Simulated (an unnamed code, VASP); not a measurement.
# GaP: VASP beside the unnamed code

Wanted: the spread between two codes on one cell, functional and k mesh. The cell is taken from a series of runs on this material, whose earlier steps may have relaxed, scaled, displaced or heated it; both programs get it as it stands.

Program: the unnamed code. Level of theory: plane waves, with VASP 6.6.1 beside it; PBE. Results are calculated unless marked as measured.

## 1. The structure

Symmetry: R3m, No. 160, trigonal system. Conventional cell: a = 3.777 Å, b = 3.777 Å, c = 9.665 Å, α = 90.00°, β = 90.00°, γ = 120.00°. P has 4 Ga at 2.34 to 2.38 Å nearest. Nearest to Ga lie 4 P at 2.34 to 2.38 Å. Farther neighbours are not listed.

## 2. The unnamed code: zone-centre phonons, PBE

The unnamed code runs on its PAW soft_1 files.

Second derivatives magnify differences that forces hide, and they need a tight electronic threshold.

The input, input.yaml:

```yaml
crystal:
  lattice:
    - [0.0795064135, 2.7501685473, 2.7501685473]
    - [2.7501685473, 0.0795064135, 2.7501685473]
    - [2.7501685473, 2.7501685473, 0.0795064135]
  atoms:
    - { symbol: P, position: [0.7520455368, 0.7520455368, 0.7520455368] }
    - { symbol: Ga, position: [-0.0020455368, -0.0020455368, -0.0020455368] }
kpoints:
  mp_grid: { grid: [12, 12, 12] }
hamiltonian:
  xc: pbe
  pseudopotentials: { kind: paw, paw: { folder: soft_1 } }
scf:
  occupations: { method: fixed }
output:
  eigenvalues: true
phonons:
  method: dfpt
  dielectric: true
  rigid_motions: translations
```

Run with:

```bash
$ dft run input.yaml --threads 4 --pin off --max-ram 10240MiB --backend cpu --events-out ev --progress --plain --runs-dir out
```

Numbers of over 12 decimals in the logs are rounded to 6 here.

Log:

```text
Engine: dft, aarch64-unknown-linux-gnu
Pseudopotentials: kind: paw
Pseudopotential: P, paw, valence charge 5, recommended cutoff 420 eV (normal), soft_1/P.paw
Pseudopotential: Ga, paw, valence charge 13, recommended cutoff 420 eV (normal), soft_1/Ga.paw
Functional definition: PBE
  parameter kappa = 0.804
  parameter beta = 0.066725
  exchange = pbe_x(kappa = kappa, mu = beta*pi^2/3)
  correlation = pbe_c(beta = beta)
Crystal: 2 atoms, lattice volume = 39.798 Å³
Basis set: ecut = 420 eV, 779 PW (Γ), exchange–correlation on 54×54×54 points (8 copies of the dense FFT grid, shifted against one another)
Bands: 13, of which v1, the nominal top of the filled ones, is band 9 counted from 1 (8 counted from 0)
Symmetry: 6 space group operations
k-points: 476 of 1728 (irreducible under 2 space group operations, time reversal used)
Non-local potential: P, projectors of the file, l = 0: 2, l = 1: 2, l = 2: 1
Non-local potential: Ga, projectors of the file, l = 0: 2, l = 1: 2, l = 2: 3, l = 3: 1
PAW form: soft (Blöchl's): semilocal exchange-correlation on the pseudo side does not see the compensation charge
PAW one-centre angular grid: P, 110 points (default); XC on 64 Gauss nodes
PAW one-centre angular grid: Ga, 590 points (default); XC on 64 Gauss nodes
Initial density: superposition of atomic densities (chi_scale 0.1, normalization cell, long waves kept (reshape's long-wave potential 0.00 eV rms))
Initial wavefunctions: pseudopotential atomic-orbital guess
Functional: x = pbe(κ = 0.804, μ = 0.219515), c = pbe(β = 0.066725)
SCF iter   1: F=—  HF=-4539.674767 eV  |F-HF|=—  |Δ(HF+E_count)|=         —  Δρ=4.71e-2  dr2=7.19e-1  ethr=3.10e-3  ⟨swp⟩=5.0  Hψ=33371  notcnv=0  defer=926
preconditioner: auto → none  [insulator: Δε(μ)=1.742 eV  Ē_g=15.404 eV  n_scr=14 (ndim 8)  ℏωp=25.0 eV  f_vac=0.000  ε∞_Penn≈3.6]
SCF iter   2: F=—  HF=-4539.525705 eV  |F-HF|=—  |Δ(HF+E_count)|=   1.49e-1  Δρ=2.18e-2  dr2=1.02e-1  ethr=3.10e-3  ⟨swp⟩=2.1  Hψ=11660  notcnv=0  defer=893
SCF iter   3: F=—  HF=-4539.522498 eV  |F-HF|=—  |Δ(HF+E_count)|=   3.21e-3  Δρ=5.68e-3  dr2=1.19e-2  ethr=5.66e-4  ⟨swp⟩=3.0  Hψ=11442  notcnv=0  defer=936
SCF iter   4: F=—  HF=-4539.519560 eV  |F-HF|=—  |Δ(HF+E_count)|=   2.94e-3  Δρ=2.30e-3  dr2=8.67e-4  ethr=6.59e-5  ⟨swp⟩=2.4  Hψ=11669  notcnv=0  defer=941
SCF iter   5: F=—  HF=-4539.519131 eV  |F-HF|=—  |Δ(HF+E_count)|=   4.29e-4  Δρ=4.53e-4  dr2=3.28e-5  ethr=4.82e-6  ⟨swp⟩=2.0  Hψ=11433  notcnv=0  defer=947
SCF iter   6: F=—  HF=-4539.519149 eV  |F-HF|=—  |Δ(HF+E_count)|=   1.84e-5  Δρ=4.47e-5  dr2=5.25e-7  ethr=1.82e-7  ⟨swp⟩=2.1  Hψ=8135  notcnv=0  defer=405
SCF iter   7: F=—  HF=-4539.519149 eV  |F-HF|=—  |Δ(HF+E_count)|=   1.67e-7  Δρ=9.12e-6  dr2=2.38e-8  ethr=2.91e-9  ⟨swp⟩=2.3  Hψ=11236  notcnv=0  defer=7
SCF iter   8: F=—  HF=-4539.519149 eV  |F-HF|=—  |Δ(HF+E_count)|=   2.44e-8  Δρ=1.97e-6  dr2=1.29e-9  ethr=1.32e-10  ⟨swp⟩=2.2  Hψ=10220  notcnv=0  defer=7
SCF iter   9: F=-4539.519149 eV  HF=-4539.519149 eV  |F-HF|=3.64e-12  |Δ(HF+E_count)|=   3.06e-9  Δρ=2.68e-7  dr2=2.09e-11  ethr=1.00e-12  ⟨swp⟩=10.0  Hψ=46045  notcnv=0
SCF 1 converged in 9 iterations: F = -4539.519149 eV  dr2 = 2.09e-11
  greatest PAW one-centre occupation: 0.994 electrons in one spin orbital (limit 2), on the Ga atom at site 1 (counted from 0), in its partial waves of l = 2
NSCF: frozen V_eff on 5 k-points
DFPT response loops at Γ: preconditioner auto → none (the input reference at scf.mixing.eps_inf says where Resta's filter doesn't serve); β = 0.50; Broyden in place of MSR1
── the response to a field inside a basis, on 12×12×12 k-points: an SCF that follows is theirs, and a resumed run solves both again ──
Bands: 10, of which v1, the nominal top of the filled ones, is band 9 counted from 1 (8 counted from 0)
k-points: 182 of 1728 (time reversal used)
Initial density: handed on by an earlier stage of this run
Initial wavefunctions: pseudopotential atomic-orbital guess (no wavefunctions were taken with the density)
Eigensolver: Dense (182 Hₖ)
SCF iter   1: F=—  HF=-4539.518417 eV  |F-HF|=—  |Δ(HF+E_count)|=         —  Δρ=2.22e-4  dr2=7.39e-6  ethr=1.00e-1
preconditioner: auto → none  [insulator: Δε(μ)=1.467 eV  Ē_g=13.212 eV  n_scr=14 (ndim 8)  ℏωp=25.0 eV  f_vac=0.006  ε∞_Penn≈4.6]
SCF iter   2: F=—  HF=-4539.518416 eV  |F-HF|=—  |Δ(HF+E_count)|=   5.68e-7  Δρ=1.69e-4  dr2=4.60e-6  ethr=4.10e-8
SCF iter   3: F=—  HF=-4539.518418 eV  |F-HF|=—  |Δ(HF+E_count)|=   1.41e-6  Δρ=4.29e-5  dr2=7.32e-7  ethr=2.56e-8
SCF iter   4: F=-4539.518417 eV  HF=-4539.518417 eV  |F-HF|=5.40e-9  |Δ(HF+E_count)|=   8.90e-7  Δρ=6.13e-6  dr2=1.02e-8  ethr=4.07e-9
SCF 1 converged in 4 iterations: F = -4539.518417 eV  dr2 = 1.02e-8
DFPT response loops at Γ: mixed as the last ones told, above
WARN: field response: ε∞ stands inside a basis, on 12×12×12 points; the force constants stand on the 12×12×12 k-mesh, whose period is 13.08 times the interband length at k = (0.0000, 0.0000, 0.0000), direct gap 1.709 eV, under 14: take them and everything formed from them as unconverged, and compare with a denser kpoints.mp_grid
SCF converged after 9 iterations
Free energy (F): -4539.519149 eV
Harris-Foulkes:  -4539.519149 eV  (|F-HF|=3.64e-12)
Internal energy: -4539.519149 eV  (E = F + TS)
E sigma→0 (E₀):  -4539.519149 eV
Fermi energy:    7.418032 eV
--- Per-component energies (eV) ---
  E_band       = -55.252481
  E_kinetic    = 181.393636
  E_local      = -1664.427160  (includes V_loc(G=0)·N_el)
  E_nonlocal   = -60.022892
  E_hartree    = 1010.519974
  E_xc         = -136.636517
  E_vxc        = -117.551568  (∫ρ·V_xc dr)
  E_paw        = -2550.224808  (= ΣΔE_a)
  E_vpaw       = -415.684379  (= ΣTr[D̂ρ^β])
  E_aug_tail   = -0.000214  (compensation charges beyond the density's cutoff)
  E_ewald      = -1320.121169
  E_smearing   = -0.000000  (= −TS)
  E_closure    = -0.000000  (closes the sum)
  Σ components = -4539.519149   (vs F -4539.519149, Δ=0.00e0)
--- Band table (eV; the first three rows and the last of 476) ---
  k-point 0: bands = [... 5 lower, -5.3303, 7.0316, 7.4180, 7.4180, 9.1275, 10.9806, 11.3522, 11.3522]
  k-point 1: bands = [... 5 lower, -5.2350, 6.4668, 6.9856, 7.2951, 9.5275, 11.1971, 11.5257, 11.5572]
  k-point 2: bands = [... 5 lower, -4.9561, 4.9868, 6.7042, 7.0064, 9.6119, 11.5010, 11.8957, 12.5532]
  k-point 475: bands = [... 5 lower, -3.3985, 0.4674, 6.3747, 6.3747, 9.4686, 12.2249, 12.2249, 15.7797]
--- Phonons (Γ-DFPT): 2 representative perturbations + reference, on 476 of 1728 k-points (Σ response iterations 6) ---
  k mesh reduced under 2 symmetry operations, with k and −k counted as one. Each operation leaves every solved perturbation unchanged. A smaller set is not considered because the run solves the response to a homogeneous field
  ASR residual: 2.411e-4 → 0.000e0 eV/Å²; symmetrization residual: 3.965e-7 eV/Å²
  ASR residual per site (eV/Å²): 9.64e-5 2.41e-4
  Γ frequencies (cm⁻¹): 0.00 0.00 0.00 356.15 368.34 368.34
  ε∞ (high-frequency dielectric tensor):
       10.341956     0.223893     0.223893
        0.223893    10.341956     0.223893
        0.223893     0.223893    10.341956
  ε⁰ (static dielectric tensor: ions relaxed, cell fixed):
       12.315652     0.369035     0.369035
        0.369035    12.315652     0.369035
        0.369035     0.369035    12.315652
  ε⁰ − ε∞ (ionic part):
        1.973696     0.145141     0.145141
        0.145141     1.973696     0.145141
        0.145141     0.145141     1.973696
  softest optical mode at Γ: 356.15 cm⁻¹; the repairs (sum rule, projections) moved no ω² at Γ by more than (1.15 cm⁻¹)²
  Born effective charges Z* (e; rows j = field, columns β = displacement):
    site 0:
        -2.12692   -0.05246   -0.05246
        -0.05246   -2.12692   -0.05246
        -0.05246   -0.05246   -2.12692
    site 1:
         2.12692    0.05246    0.05246
         0.05246    2.12692    0.05246
         0.05246    0.05246    2.12692
  Z* charge neutrality: 4.590e-3 e pre-enforcement
  solved inside a basis spanned on kpoints, on 12×12×12 k-points, its susceptibility summed on 16×16×16: ε∞ is read to err by 4.6e-2, Z* by 2.1e-2 e (field_mesh: kpoints solves on kpoints); Z* is corrected for what the basis lacks
  optical modes at Γ without the LO–TO term, one row a degenerate level:
      ω (cm⁻¹)  modes    IR ((D/Å)²/amu)
        356.15      1             5.3584
        368.34      2             9.2587
  optical modes at Γ + LO–TO along q̂ = [1.0000, 0.0000, 0.0000]:
      ω (cm⁻¹)  modes    IR ((D/Å)²/amu)
        359.78      1             5.1904
        368.34      1             4.6293
        397.91      1             4.7974
  optical modes at Γ + LO–TO along q̂ = [0.0000, 1.0000, 0.0000]:
      ω (cm⁻¹)  modes    IR ((D/Å)²/amu)
        359.78      1             5.1904
        368.34      1             4.6293
        397.91      1             4.7974
  optical modes at Γ + LO–TO along q̂ = [0.0000, 0.0000, 1.0000]:
      ω (cm⁻¹)  modes    IR ((D/Å)²/amu)
        359.78      1             5.1904
        368.34      1             4.6293
        397.91      1             4.7974
```

Run time: 48 s. Hardware: 4 threads of Arm Neoverse V1, shared host; peak memory 1.1 GiB.

(Continued in part 2 of 2.)

[Lines on the potential files, build, host, timing and source positions are cut from VASP's logs without a mark.]

[Logs are printed without paths, hosts, clocks, repeated set-up lines and the standing remarks that a program may print on its own settings, such as how far it seeks lower states.]

[Hosts, paths, dates, database ids (printed as entryN), source tags and the programs' standing remarks are cut or masked in the printed files.]

[VASP runs that did not converge can be left out without a line of their own.]
